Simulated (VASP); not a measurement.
# NiAu3 (Pm-3m) in VASP: single point with r2SCAN

Aim: the single point of NiAu3 with r2SCAN.

Program: VASP 6.6.1. These are calculated values, not measurements. Logs are shortened: lines on timing, memory, paths and dates and some standing lists are left out, and cuts for length are marked.

## Step 1: The cell of the first run

Symmetry: Pm-3m, No. 221, cubic system. Conventional cell: a = 3.943 Å, b = 3.943 Å, c = 3.943 Å, α = 90.00°, β = 90.00°, γ = 90.00°. Ni (site symmetry m-3m) has 12 Au at 2.79 Å within 3.7 Å. Au (site symmetry 4/mmm) has 4 Ni at 2.79 Å and 8 Au at 2.79 Å within 3.7 Å.

## Step 2: Single point, r2SCAN, collinear spin, ferromagnetic start (15.33 Å³/atom)

The input, POSCAR:

```
NiAu3
1.0
    3.9430311925      0.0000000000      0.0000000000
    0.0000000000      3.9430311925      0.0000000000
    0.0000000000      0.0000000000      3.9430311925
Ni Au
1 3
Direct
    0.0000000000      0.0000000000      0.0000000000
    0.5000000000      0.0000000000      0.5000000000
    0.0000000000      0.5000000000      0.5000000000
    0.5000000000      0.5000000000      0.0000000000
```

The input, INCAR.step1:

```
SYSTEM = NiAu3
ALGO = Normal ; EDIFF = 1E-4
ENCUT = 520 ; GGA = PE
ISMEAR = 0 ; ISPIN = 2
LASPH = .True. ; LCHARG = .False.
LMAXMIX = 4 ; LREAL = .False.
LWAVE = .True. ; MAGMOM = -0.29 0 0 0
NBANDS = 34 ; NELM = 150
PREC = Accurate ; SIGMA = 0.1
```

The input, INCAR.step2:

```
SYSTEM = NiAu3
ALGO = Normal ; EDIFF = 1E-6
ENCUT = 520 ; ISIF = 2
ISMEAR = 0 ; ISPIN = 2
ISTART = 1 ; LASPH = .True.
LCHARG = .True. ; LELF = .True.
LMAXMIX = 4 ; LMIXTAU = .True.
LORBIT = 11 ; LREAL = .False.
LVHAR = .True. ; LWAVE = .False.
MAGMOM = -0.29 0 0 0 ; METAGGA = R2SCAN
NBANDS = 34 ; NELM = 150
PREC = Accurate ; SIGMA = 0.1
```

The input, KPOINTS:

```
k-points
0
Gamma
  10 10 10
  0 0 0
```

Potentials or basis: VASP PAW PBE potentials, release 64 (Ni, Au).

Run with:

```console
cat potpaw_PBE.64/Ni/POTCAR potpaw_PBE.64/Au/POTCAR > POTCAR
cp INCAR.step1 INCAR
mpirun -np 1 vasp_std > vasp.out
cp INCAR.step2 INCAR
mpirun -np 1 vasp_std > vasp.out
```

OUTCAR:

```text
SYSTEM = NiAu3
   EDIFF = 1E-6
   ENCUT = 520
   ISIF = 2
   ISMEAR = 0
   ISPIN = 2
   ISTART = 1
   LASPH = .True.
   LORBIT = 11
   LREAL = .False.
   METAGGA = R2SCAN
   NELM = 150
   PREC = Accurate

 ion  position               nearest neighbor table
   1  0.000  0.000  0.000-   2 2.79   3 2.79   4 2.79   2 2.79   3 2.79   3 2.79   4 2.79   3 2.79
                             2 2.79   4 2.79   2 2.79   4 2.79
   2  0.500  0.000  0.500-   1 2.79   3 2.79   4 2.79   1 2.79   4 2.79   3 2.79   4 2.79   4 2.79
                             1 2.79   3 2.79   1 2.79   3 2.79
   3  0.000  0.500  0.500-   1 2.79   2 2.79   4 2.79   1 2.79   4 2.79   1 2.79   2 2.79   1 2.79
                             2 2.79   4 2.79   4 2.79   2 2.79
   4  0.500  0.500  0.000-   1 2.79   2 2.79   3 2.79   2 2.79   3 2.79   1 2.79   2 2.79   2 2.79
                             1 2.79   3 2.79   3 2.79   1 2.79

  LATTYP: Found a simple cubic cell.
 ALAT       =     3.9430311925

  Lattice vectors:

 A1 = (   3.9430311925,   0.0000000000,   0.0000000000)
 A2 = (   0.0000000000,   3.9430311925,   0.0000000000)
 A3 = (   0.0000000000,   0.0000000000,   3.9430311925)

Analysis of symmetry for initial positions (statically):
=====================================================================
 Subroutine PRICEL returns:
 Original cell was already a primitive cell.

 Routine SETGRP: Setting up the symmetry group for a
 simple cubic supercell.

 Subroutine GETGRP returns: Found 48 space group operations
 (whereof 48 operations were pure point group operations)
 out of a pool of 48 trial point group operations.

The static configuration has the point symmetry O_h .

Analysis of symmetry for dynamics (positions and initial velocities):
=====================================================================
 Subroutine PRICEL returns:
 Original cell was already a primitive cell.

 Routine SETGRP: Setting up the symmetry group for a
 simple cubic supercell.

 Subroutine GETGRP returns: Found 48 space group operations
 (whereof 48 operations were pure point group operations)
 out of a pool of 48 trial point group operations.

The dynamic configuration has the point symmetry O_h .

Analysis of structural, dynamic, and magnetic symmetry:
=====================================================================
 Subroutine PRICEL returns:
 Original cell was already a primitive cell.

 Routine SETGRP: Setting up the symmetry group for a
 simple cubic supercell.

 Subroutine GETGRP returns: Found 48 space group operations
 (whereof 48 operations were pure point group operations)
 out of a pool of 48 trial point group operations.

The overall configuration has the point symmetry O_h .

 Subroutine INISYM returns: Found 48 space group operations
 (whereof 48 operations are pure point group operations),
 and found     1 'primitive' translations

----------------------------------------------------------------------------------------

                                     Primitive cell

  volume of cell :      61.3043

  direct lattice vectors                    reciprocal lattice vectors
     3.943031192  0.000000000  0.000000000     0.253611993  0.000000000  0.000000000
     0.000000000  3.943031192  0.000000000     0.000000000  0.253611993  0.000000000
     0.000000000  0.000000000  3.943031192     0.000000000  0.000000000  0.253611993

  length of vectors
     3.943031192  3.943031192  3.943031192     0.253611993  0.253611993  0.253611993

  position of ions in fractional coordinates (direct lattice)
     0.000000000  0.000000000  0.000000000
     0.500000000  0.000000000  0.500000000
     0.000000000  0.500000000  0.500000000
     0.500000000  0.500000000  0.000000000

  ion indices of the primitive-cell ions
   primitive index   ion index
                 1           1
                 2           2
                 3           3
                 4           4

----------------------------------------------------------------------------------------

 KPOINTS: k-points

Automatic generation of k-mesh.
 Grid dimensions read from file:
 generate k-points for:   10   10   10

 Generating k-lattice:

  Cartesian coordinates                     Fractional coordinates (reciprocal lattice)
     0.025361199  0.000000000  0.000000000     0.100000000  0.000000000  0.000000000
     0.000000000  0.025361199  0.000000000     0.000000000  0.100000000  0.000000000
     0.000000000  0.000000000  0.025361199     0.000000000  0.000000000  0.100000000

  Length of vectors
     0.025361199  0.025361199  0.025361199

  Shift w.r.t. Gamma in fractional coordinates (k-lattice)
     0.000000000  0.000000000  0.000000000

 Subroutine IBZKPT returns following result:
 ===========================================

 Found     56 irreducible k-points:

 Following reciprocal coordinates:
            Coordinates               Weight
  0.000000  0.000000  0.000000      1.000000
  0.100000  0.000000  0.000000      6.000000
  0.200000  0.000000  0.000000      6.000000
  0.300000  0.000000  0.000000      6.000000
  0.400000  0.000000  0.000000      6.000000
  0.500000  0.000000  0.000000      3.000000
[... 16 lines left out ...]
  0.200000  0.100000  0.100000     24.000000
  0.300000  0.100000  0.100000     24.000000
 [... further k-points ...]
   k-points           NKPTS =     56   k-points in BZ     NKDIM =     56   number of bands    NBANDS=     34
   number of dos      NEDOS =    301   number of ions     NIONS =      4
   total plane-waves  NPLWV =  27000
   dimension x,y,z NGX =    30 NGY =   30 NGZ =   30
   dimension x,y,z NGXF=    60 NGYF=   60 NGZF=   60
   ions per type =               1   3
   NGX,Y,Z   is equivalent  to a cutoff of  12.65, 12.65, 12.65 a.u.
   NGXF,Y,Z  is equivalent  to a cutoff of  25.30, 25.30, 25.30 a.u.
 SYSTEM =  NiAu3
   PREC   = accura    normal or accurate (medium, high low for compatibility)
   ISTART =      1    job   : 0-new  1-cont  2-samecut
   ICHARG =      0    charge: 1-file 2-atom 10-const
   ISPIN  =      2    spin polarized calculation?
   LNONCOLLINEAR =      F non collinear calculations
   LSORBIT =      F    spin-orbit coupling
   LASPH  =      T    aspherical Exc in radial PAW
   ENCUT  =  520.0 eV  38.22 Ry    6.18 a.u.   7.33  7.33  7.33*2*pi/ulx,y,z
   NELM   =    150;   NELMIN=  2; NELMDL=  0     # of ELM steps
   EDIFF  = 0.1E-05   stopping-criterion for ELM
   LREAL  =      F    real-space projection
   EDIFFG = 0.1E-04   stopping-criterion for IOM
   NSW    =      0    number of steps for IOM
   IBRION =     -1    ionic relax: 0-MD 1-quasi-New 2-CG
   NFREE  =      0    steps in history (QN), initial steepest desc. (CG)
   ISIF   =      2    stress and relaxation
   ISYM   =      2    0-nonsym 1-usesym 2-fastsym
   POTIM  = 0.5000    time-step for ionic-motion
   TEBEG  =    0.0;   TEEND  =   0.0 temperature during run
   PSTRESS=    0.0 pullay stress
   NELECT =      43.0000    total number of electrons
   NUPDOWN=      -1.0000    fix difference up-down
   EMIN   =  10.00;   EMAX   =-10.00  energy-range for DOS
   EFERMI =   0.00;   METHOD = LEGACY
   ISMEAR =     0;   SIGMA  =   0.10  broadening in eV -4-tet -1-fermi 0-gaus
   EFERMI_NEDOS =   21; number of points for ismear=-14 and -15
   IALGO  =     38    algorithm
   IMIX   =      4    mixing-type and parameters
     AMIX     =   0.40;   BMIX     =  1.00
     AMIX_MAG =   1.60;   BMIX_MAG =  1.00
  volume/ion in A,a.u.               =      15.33       103.43
  Fermi-wavevector in a.u.,A,eV,Ry     =   1.454568  2.748735 28.786782  2.115769
  Thomas-Fermi vector in A             =   2.571704
   LORBIT       =     11    0 simple, 1 ext, 2 COOP (PROOUT), +10 PAW based schemes
   METAGGA = R2SCAN    functional components
   LHFCALC =     F    Hartree Fock is set to
   AEXX    =    0.0000 exact exchange contribution
   IVDW    =     0    specifies the selected vdW correction
   LEPSILON=     F    determine dielectric tensor
   LRPA    =     F    only Hartree local field effects (RPA)
 spin polarized calculation
 Gauss-broadening in eV      SIGMA  =   0.10
  energy-cutoff  :      520.00
  volume of cell :       61.30
 maximum number of plane-waves:      1671
 NGX is ok and might be reduce to    30
   NGX = 15   NGY = 15   NGZ = 15

 number of electron      42.9999999 magnetization      -0.0036071

 Free energy of the ion-electron system (eV)
  ---------------------------------------------------
  ext. energy  EPLUGINS =         0.00000000
  ---------------------------------------------------
  free energy    TOTEN  =      -163.26785478 eV

  energy without entropy =     -163.25556997  energy(sigma->0) =     -163.26171238

 E-fermi :   9.4096     XC(G=0): -13.8332

 val. band max:        9.3887445191   @ k =   0.4000   0.3000   0.1000
 cond. band min:       9.4103807959   @ k =   0.5000   0.5000   0.3000
 fundamental gap:      0.0216362768
 Fermi energy:         9.4096238800

 spin component 1

 k-point     1 :       0.0000    0.0000    0.0000
  band No.  band energies     occupation
      1      -0.7330      1.00000
      2       1.6389      1.00000
      3       2.4402      1.00000
      4       2.4402      1.00000
      5       2.4402      1.00000
      6       2.6515      1.00000
[... 25 lines left out ...]
     32      21.5378      0.00000
     33      21.5378      0.00000

 k-point     2 :       0.1000    0.0000    0.0000
  band No.  band energies     occupation
      1      -0.6071      1.00000
      2       1.7162      1.00000
      3       2.4739      1.00000
      4       2.5085      1.00000
      5       2.5085      1.00000
      6       2.6737      1.00000
[... 25 lines left out ...]
     32      21.5354      0.00000
     33      21.5354      0.00000
[... 754 lines left out ...]
     32      21.6882      0.00000
     33      22.7319      0.00000

 k-point    24 :       0.3000    0.1000    0.1000
  band No.  band energies     occupation
      1       0.5388      1.00000
      2       2.3925      1.00000
      3       2.7798      1.00000
      4       2.8813      1.00000
      5       3.0661      1.00000
      6       3.1768      1.00000
[... 25 lines left out ...]
     32      22.9596      0.00000
     33      23.4644      0.00000

 [... further k-points ...]

 spin component 2

 k-point     1 :       0.0000    0.0000    0.0000
  band No.  band energies     occupation
      1      -0.7328      1.00000
      2       1.6390      1.00000
      3       2.4401      1.00000
      4       2.4401      1.00000
      5       2.4401      1.00000
      6       2.6515      1.00000
[... 25 lines left out ...]
     32      21.5380      0.00000
     33      21.5380      0.00000

 k-point     2 :       0.1000    0.0000    0.0000
  band No.  band energies     occupation
      1      -0.6069      1.00000
      2       1.7162      1.00000
      3       2.4738      1.00000
      4       2.5084      1.00000
      5       2.5084      1.00000
      6       2.6737      1.00000
[... 25 lines left out ...]
     32      21.5355      0.00000
     33      21.5355      0.00000
[... 754 lines left out ...]
     32      21.6881      0.00000
     33      22.7320      0.00000

 k-point    24 :       0.3000    0.1000    0.1000
  band No.  band energies     occupation
      1       0.5390      1.00000
      2       2.3925      1.00000
      3       2.7798      1.00000
      4       2.8813      1.00000
      5       3.0661      1.00000
      6       3.1767      1.00000
[... 25 lines left out ...]
     32      22.9594      0.00000
     33      23.4644      0.00000

 [... further k-points ...]

 [bands above 33 left out]

------------------------ aborting loop because EDIFF is reached ----------------------------------------

  FORCE on cell =-STRESS in cart. coord.  units (eV):
  Direction    XX          YY          ZZ          XY          YZ          ZX
  --------------------------------------------------------------------------------------
  -------------------------------------------------------------------------------------
  Total        2.2500642      2.2500642      2.2500642      0.0000000     -0.0000000      0.0000000
  in kB       58.8050817     58.8050817     58.8050817      0.0000000     -0.0000000      0.0000000
  external PRESSURE =      58.8050817 kB  Pullay stress =       0.0000000 kB

 VOLUME and BASIS-vectors are now :
 -----------------------------------------------------------------------------
  energy-cutoff  :      520.00
  volume of cell :       61.30
      direct lattice vectors                 reciprocal lattice vectors
     3.943031192  0.000000000  0.000000000     0.253611993  0.000000000  0.000000000
     0.000000000  3.943031192  0.000000000     0.000000000  0.253611993  0.000000000
     0.000000000  0.000000000  3.943031192     0.000000000  0.000000000  0.253611993

 POSITION                                       TOTAL-FORCE (eV/Angst)
 -----------------------------------------------------------------------------------
      0.00000      0.00000      0.00000         0.000000      0.000000      0.000000
      1.97152      0.00000      1.97152         0.000000      0.000000      0.000000
      0.00000      1.97152      1.97152         0.000000      0.000000      0.000000
      1.97152      1.97152      0.00000         0.000000      0.000000      0.000000
 -----------------------------------------------------------------------------------
    total drift:                                0.000000      0.000000     -0.000000

  FREE ENERGIE OF THE ION-ELECTRON SYSTEM (eV)
  ---------------------------------------------------
  free  energy   TOTEN  =      -163.2678547758 eV

  energy  without entropy=     -163.2555699750  energy(sigma->0) =     -163.26171238

 total charge

# of ion       s       p       d       tot
------------------------------------------
    1        0.346   0.310   8.471   9.127
    2        0.591   0.420   8.754   9.765
    3        0.591   0.420   8.754   9.765
    4        0.591   0.420   8.754   9.765
--------------------------------------------------
tot          2.119   1.569  34.734  38.422

 magnetization (x)

# of ion       s       p       d       tot
------------------------------------------
    1       -0.000   0.000  -0.004  -0.004
    2        0.000   0.000  -0.000  -0.000
    3        0.000   0.000  -0.000  -0.000
    4        0.000   0.000  -0.000  -0.000
--------------------------------------------------
tot          0.000   0.000  -0.004  -0.004
```

Run time: 11 min. Hardware: 1 thread of Intel Xeon 8259CL, shared host; peak memory 0.32 GiB.

What came out:

```
Free energy                                           : -163.2679 eV
Pressure                                              : 5.9 GPa
Net moment                                            : 0.00 μB per cell
Valence electrons inside the program's atomic spheres : Ni 9.13; Au 9.77
```

Caveat: the cell stands under pressure; the PAW data sets were made with another functional, which shifts forces and pressure a little; spin-orbit coupling is left out, which moves the levels of the heavy elements.
